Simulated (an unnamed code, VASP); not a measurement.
# Cross-check of Sc2Si2O7 between VASP and the unnamed code, part 2 of 2

One calculation is typed for both programs; each brings its own data sets. How far apart do they land? The cell is taken from a series of runs on this material, whose earlier steps may have relaxed, scaled, displaced or heated it; both programs get it as it stands.

VASP 6.6.1 and the unnamed code.

So far: The structure; the unnamed code: relaxation of cell and atoms, PBEsol.

**3. VASP: relaxation of cell and atoms, PBEsol**

Level of this step: PBEsol; plane waves and PAW (Sc_sv, Si, O) (VASP).

The same cell, functional, mesh and smearing now go to VASP, with its own data sets.

Lines of VASP's logs that name or quote its potential files are left out.

INCAR reads:

```
SYSTEM = Sc2Si2O7
PREC = Accurate
ENCUT = 600
EDIFF = 1E-07
NELM = 120
ISMEAR = 0
SIGMA = 0.02
LREAL = .FALSE.
ALGO = Normal
GGA = PS
NBANDS = 47
LASPH = .TRUE.
LORBIT = 11
LWAVE = .FALSE.
LCHARG = .FALSE.
ISIF = 3
IBRION = 2
NSW = 80
EDIFFG = -0.005
GGA_COMPAT = .FALSE.
NELMIN = 4
EFERMI = MIDGAP
KPAR = 2
```

POSCAR reads:

```
Sc2Si2O7
1.0
    3.2515000000     -4.2490000000      0.0000000000
    3.2515000000      4.2490000000      0.0000000000
   -1.0348990000      0.0000000000      4.5661920000
Sc Si O
2 2 7
Direct
    0.6905600141      0.3094399859      0.0000000000
    0.3094399859      0.6905600141      0.0000000000
    0.2237899672      0.2237899672      0.4084400087
    0.7762100328      0.7762100328      0.5915599913
    0.0781999710      0.3934000180      0.2136999495
    0.6065999820      0.9218000290      0.7863000505
    0.9218000290      0.6065999820      0.7863000505
    0.3934000180      0.0781999710      0.2136999495
    0.0000000000      0.0000000000      0.5000000000
    0.3933999931      0.3933999931      0.7207999576
    0.6066000069      0.6066000069      0.2792000424
```

KPOINTS reads:

```
Automatic mesh
0
Gamma
4 4 4
0 0 0
```

The projector-augmented-wave data sets are Sc_sv, Si and O (PBE family, release 64).

On the command line:

```
$ mpirun -np 2 vasp_std
```

Numbers of over 12 decimals in the logs are rounded to 6 here.

The program printed:

```text
[banner, memory and clock lines left out]
running    2 mpi-ranks, on    1 nodes
 distrk:  each k-point on    1 cores,    2 groups
 distr:  one band on    1 cores,    1 groups

 POSCAR found type information on POSCAR ScSiO
 POSCAR found :  3 types and      11 ions
|                                                                             |
|               ----> ADVICE to this user running VASP <----                  |
|                                                                             |
|     You enforced a specific xc type in the INCAR file but a different       |
|     [... a line on the potential file left out ...]
|     I HOPE YOU KNOW WHAT YOU ARE DOING!                                     |
|                                                                             |

 LDA part: xc-table for (Slater+PW92), standard interpolation
 POSCAR, INCAR and KPOINTS ok, starting setup
 FFT: planning ... GRIDC
 FFT: planning ... GRID_SOFT
 FFT: planning ... GRID
 WAVECAR not read
 entering main loop
       N       E                     dE             d eps       ncg     rms          rms(c)
DAV:   1     0.122519812699E+04    0.12252E+04   -0.36854E+04  2256   0.178E+03
DAV:   2     0.125809087437E+03   -0.10994E+04   -0.10632E+04  2280   0.557E+02
DAV:   3    -0.985547939070E+02   -0.22436E+03   -0.21553E+03  3265   0.227E+02
DAV:   4    -0.112847565783E+03   -0.14293E+02   -0.14249E+02  3576   0.741E+01
DAV:   5    -0.113028319116E+03   -0.18075E+00   -0.18048E+00  3728   0.110E+01    0.295E+01
DAV:   6    -0.965608497355E+02    0.16467E+02   -0.67874E+01  3400   0.584E+01    0.127E+01
DAV:   7    -0.968348611206E+02   -0.27401E+00   -0.62208E+00  3720   0.142E+01    0.679E+00
DAV:   8    -0.967233544936E+02    0.11151E+00   -0.13022E+00  3089   0.556E+00    0.163E+00
DAV:   9    -0.966790417220E+02    0.44313E-01   -0.22790E-01  3688   0.290E+00    0.449E-01
DAV:  10    -0.966811678013E+02   -0.21261E-02   -0.33809E-02  3560   0.194E+00    0.365E-01
DAV:  11    -0.966794601043E+02    0.17077E-02   -0.12323E-02  3320   0.788E-01    0.153E-01
DAV:  12    -0.966796033136E+02   -0.14321E-03   -0.10413E-03  3410   0.266E-01    0.105E-01
DAV:  13    -0.966796837330E+02   -0.80419E-04   -0.42919E-04  3328   0.140E-01    0.424E-02
DAV:  14    -0.966796644239E+02    0.19309E-04   -0.91141E-05  3816   0.785E-02    0.163E-02
DAV:  15    -0.966796617746E+02    0.26493E-05   -0.18517E-05  3288   0.411E-02    0.639E-03
DAV:  16    -0.966796616854E+02    0.89219E-07   -0.30240E-06  3760   0.123E-02    0.435E-03
DAV:  17    -0.966796616511E+02    0.34292E-07   -0.13117E-06  2961   0.676E-03    0.166E-03
DAV:  18    -0.966796616267E+02    0.24401E-07   -0.10640E-07  1513   0.271E-03
   1 F= -.96679662E+02 E0= -.96679662E+02  d E =-.966797E+02
[... from here on, the cycles between the ionic steps are left out ...]
   2 F= -.96662430E+02 E0= -.96662430E+02  d E =0.172319E-01
   5 F= -.96703785E+02 E0= -.96703785E+02  d E =-.341478E-02
   6 F= -.96706051E+02 E0= -.96706051E+02  d E =-.226615E-02
   7 F= -.96706059E+02 E0= -.96706059E+02  d E =-.227391E-02
   8 F= -.96707077E+02 E0= -.96707077E+02  d E =-.101831E-02
   9 F= -.96707100E+02 E0= -.96707100E+02  d E =-.104098E-02
  10 F= -.96707145E+02 E0= -.96707145E+02  d E =-.452615E-04
  11 F= -.96707221E+02 E0= -.96707221E+02  d E =-.121696E-03
  12 F= -.96707316E+02 E0= -.96707316E+02  d E =-.941081E-04
  13 F= -.96707326E+02 E0= -.96707326E+02  d E =-.104125E-03
 curvature:  -0.83 expect dE=-0.259E-04 dE for cont linesearch -0.318E-08
 trial: gam= 0.18376 g(F)=  0.281E-04 g(S)=  0.308E-05 ort =-0.102E-05 (trialstep = 0.842E+00)
 search vector abs. value=  0.401E-04
 bond charge predicted
       N       E                     dE             d eps       ncg     rms          rms(c)
DAV:   1    -0.967073239295E+02    0.16865E-05   -0.58658E-03  2462   0.638E-01    0.241E-02
DAV:   2    -0.967073460605E+02   -0.22131E-04   -0.29890E-04  2774   0.132E-01    0.157E-02
DAV:   3    -0.967073433094E+02    0.27510E-05   -0.77942E-06  3504   0.207E-02    0.901E-03
DAV:   4    -0.967073420893E+02    0.12201E-05   -0.48729E-06  3456   0.165E-02    0.211E-03
DAV:   5    -0.967073420871E+02    0.21791E-08   -0.80632E-07  2489   0.622E-03
  14 F= -.96707342E+02 E0= -.96707342E+02  d E =-.165212E-04
 trial-energy change:   -0.000017  1 .order   -0.000017   -0.000026   -0.000007
 step:   1.1552(harm=  1.1552)  dis= 0.00048  next Energy=   -96.707343 (dE=-0.179E-04)
 reached required accuracy - stopping structural energy minimisation
```

From OUTCAR (step 3):

```text
ion  position               nearest neighbor table
   1  0.691  0.309  0.000-   5 2.08   6 2.08  10 2.10  11 2.10   7 2.19   8 2.19   2 3.24   2 3.40
                             2 3.40
   2  0.309  0.691  0.000-   7 2.08   8 2.08  10 2.10  11 2.10   5 2.19   6 2.19   1 3.24   1 3.40
                             1 3.40
   3  0.224  0.224  0.408-   9 1.61  10 1.63   5 1.63   8 1.63
   4  0.776  0.776  0.592-   9 1.61  11 1.63   6 1.63   7 1.63
   5  0.078  0.393  0.214-   3 1.63   1 2.08   2 2.19
   6  0.607  0.922  0.786-   4 1.63   1 2.08   2 2.19
   7  0.922  0.607  0.786-   4 1.63   2 2.08   1 2.19
   8  0.393  0.078  0.214-   3 1.63   2 2.08   1 2.19
   9  0.000  0.000  0.500-   3 1.61   4 1.61
  10  0.393  0.393  0.721-   3 1.63   2 2.10   1 2.10
  11  0.607  0.607  0.279-   4 1.63   2 2.10   1 2.10

  LATTYP: Found a base centered monoclinic cell.
 ALAT       =     6.5030000000
 B/A-ratio  =     1.3067814855
 C/A-ratio  =     0.7199754177
 COS(beta)  =    -0.2210377977

 Subroutine GETGRP returns: Found  4 space group operations
 (whereof  4 operations were pure point group operations)

The static configuration has the point symmetry C_2h.

 Found     24 irreducible k-points:

   k-points           NKPTS =     24   k-points in BZ     NKDIM =     24   number of bands    NBANDS=     47

   dimension x,y,z NGX =    48 NGY =   48 NGZ =   40
   dimension x,y,z NGXF=    96 NGYF=   96 NGZF=   80

   ENCUT  =  600.0 eV  44.10 Ry    6.64 a.u.  10.69 10.69  9.35*2*pi/ulx,y,z

   NELECT =      72.0000    total number of electrons

 k-points in reciprocal lattice and weights: Automatic mesh
   0.00000000  0.00000000  0.00000000       0.016
   0.25000000 -0.00000000  0.00000000       0.062
   0.50000000 -0.00000000  0.00000000       0.031
   0.25000000  0.25000000  0.00000000       0.031
   0.50000000  0.25000000  0.00000000       0.062
  -0.25000000  0.25000000  0.00000000       0.031
   0.50000000  0.50000000  0.00000000       0.016
   0.00000000  0.00000000  0.25000000       0.031
   0.25000000 -0.00000000  0.25000000       0.062
[...]
-0.25000000  0.25000000  0.50000000       0.031
   0.50000000  0.50000000  0.50000000       0.016

 average (electrostatic) potential at core
       1 -46.1733       2 -46.1733       3 -84.7379       4 -84.7379       5 -70.6631
       6 -70.6631       7 -70.6631       8 -70.6631       9 -71.0426      10 -70.7573
      11 -70.7573

 E-fermi :   4.7169

 k-point     1 :       0.0000    0.0000    0.0000
  band No.  band energies     occupation
    ...
     32       1.4752      2.00000
     33       1.5896      2.00000
     34       1.9304      2.00000
     35       2.0138      2.00000
     36       2.5173      2.00000
     37       7.4042      0.00000
     38       7.5275      0.00000
     39       7.8132      0.00000
     40       7.9126      0.00000
     41       8.0247      0.00000
    ...

 k-point     2 :       0.2500   -0.0000    0.0000
  band No.  band energies     occupation
    ...
     32       1.5264      2.00000
     33       1.6147      2.00000
     34       1.8731      2.00000
     35       2.0757      2.00000
     36       2.4377      2.00000
     37       7.4037      0.00000
     38       7.5884      0.00000
     39       7.8232      0.00000
     40       7.9144      0.00000
     41       8.0323      0.00000
    ...

 k-point     3 :       0.5000   -0.0000    0.0000
  band No.  band energies     occupation
    ...
     32       1.4706      2.00000
     33       1.6402      2.00000
     34       1.8650      2.00000
     35       2.1917      2.00000
     36       2.1970      2.00000
     37       7.3710      0.00000
     38       7.4646      0.00000
     39       7.8291      0.00000
     40       7.9752      0.00000
     41       8.0450      0.00000
    ...

  Total        0.0013192      0.0016002      0.0048494      0.0000000      0.0000000     -0.0019694
  in kB        0.0167253      0.0202880      0.0614817      0.0000000      0.0000000     -0.0249688
  external PRESSURE =       0.0328317 kB  Pullay stress =       0.0000000 kB

  energy-cutoff  :      600.00
  volume of cell :      126.37
      direct lattice vectors                 reciprocal lattice vectors
     3.242065499 -4.248680333  0.001816429     0.154203281 -0.117683601  0.034607436
     3.242065499  4.248680333  0.001816429     0.154203281  0.117683601  0.034607436
    -1.029357624  0.000000000  4.586595885    -0.000122138  0.000000000  0.217999209

 POSITION                                       TOTAL-FORCE (eV/Angst)
 -----------------------------------------------------------------------------------
      3.24207     -1.61956      0.00182         0.000000     -0.002179      0.000000
      3.24207      1.61956      0.00182         0.000000      0.002179      0.000000
      1.04762      0.00000      1.87012        -0.002026     -0.000000     -0.002553
      4.40716      0.00000      2.72011         0.002026     -0.000000      0.002553
      1.31571      1.34990      0.97348        -0.000772      0.003452      0.000805
      4.13907      1.34990      3.61675         0.000772      0.003452     -0.000805
      4.13907     -1.34990      3.61675         0.000772     -0.003452     -0.000805
      1.31571     -1.34990      0.97348        -0.000772     -0.003452      0.000805
     -0.51468     -0.00000      2.29330         0.000000     -0.000000      0.000000
      1.83241      0.00000      3.31028         0.000337     -0.000000     -0.000886
      3.62236      0.00000      1.27995        -0.000337     -0.000000      0.000886
 -----------------------------------------------------------------------------------
    total drift:                               -0.000000     -0.000000      0.000000

  FREE ENERGIE OF THE ION-ELECTRON SYSTEM (eV)
  ---------------------------------------------------
  free  energy   TOTEN  =       -96.7073420871 eV

  energy  without entropy=      -96.7073420871  energy(sigma->0) =      -96.70734209

 reached required accuracy - stopping structural energy minimisation

 total charge
# of ion       s       p       d       tot
------------------------------------------
    1        2.204   6.247   0.995   9.446
    2        2.204   6.247   0.995   9.446
    3        0.657   0.990   0.000   1.646
    4        0.657   0.990   0.000   1.646
    5        1.549   3.577   0.000   5.126
    6        1.549   3.577   0.000   5.126
    7        1.549   3.577   0.000   5.126
    8        1.549   3.577   0.000   5.126
    9        1.540   3.700   0.000   5.239
   10        1.550   3.598   0.000   5.147
   11        1.550   3.598   0.000   5.147
--------------------------------------------------
tot         16.557  39.677   1.990  58.224

[... 3 further parts left out ...]
```

CONTCAR:

```
Sc2Si2O7
   1.00000000000000
     3.2420654985235609   -4.2486803334264174    0.0018164289714829
     3.2420654985235609    4.2486803334264174    0.0018164289714829
    -1.0293576244911742    0.0000000000000000    4.5865958854630069
  Sc              Si              O
     2     2     7
Direct
     0.6905961948117358    0.3094038051882643    0.0000000000000000
     0.3094038051882643    0.6905961948117358    0.0000000000000000
     0.2262658399017599    0.2262658399017599    0.4075573618477913
     0.7737341600982400    0.7737341600982400    0.5924426381522088
     0.0777152781052127    0.3954363957964291    0.2120566152956290
     0.6045636042035706    0.9222847218947875    0.7879433847043709
     0.9222847218947875    0.6045636042035706    0.7879433847043709
     0.3954363957964291    0.0777152781052127    0.2120566152956290
     0.0000000000000000    0.0000000000000000    0.5000000000000000
     0.3971246800171137    0.3971246800171137    0.7214154081761085
     0.6028753199828863    0.6028753199828863    0.2785845918238915
```

The run keeps the 4 symmetry operations of its start, so it cannot find a distortion of lower symmetry.

**4. Comparison**

Known differences besides the potentials themselves: the cutoff is 420 eV in the unnamed code and 600 eV in VASP; the unnamed code makes its cores anew for this functional, VASP keeps those of its PBE data sets; the unnamed code adds a Pulay correction to the stress that steers its cell, VASP none. Total energies have different zeros and are not compared.

Both answers:

| quantity | unnamed code | VASP | difference |
| --- | --- | --- | --- |
| volume (Å³) | 125.99 | 126.37 | -0.30 % |
| edge a after relaxation, in the typed setting (Å) | 5.340 | 5.344 | -0.08 % |
| edge c after relaxation, in the typed setting (Å) | 4.694 | 4.701 | -0.13 % |

**5. Summary of results**

| Property | Result |
| --- | --- |
| difference in volume (relaxation of cell and atoms, PBEsol) | -0.30 % |

What this shows: The difference in volume is -0.30 % (relaxation of cell and atoms, PBEsol), within the 1.2 % picked in this series as the mark of a large difference, as far as the stopping tolerances let one tell. Such differences can come from data sets, numerical settings and the points named under the comparisons, not from the functional's error against experiment.

[Lines on the potential files, build, host, timing and source positions are cut from VASP's logs without a mark.]

[Logs are printed without paths, hosts, clocks, repeated set-up lines and the standing remarks that a program may print on its own settings, such as how far it seeks lower states.]

[Hosts, paths, dates, database ids (printed as entryN), source tags and the programs' standing remarks are cut or masked in the printed files.]

[VASP runs that did not converge can be left out without a line of their own.]
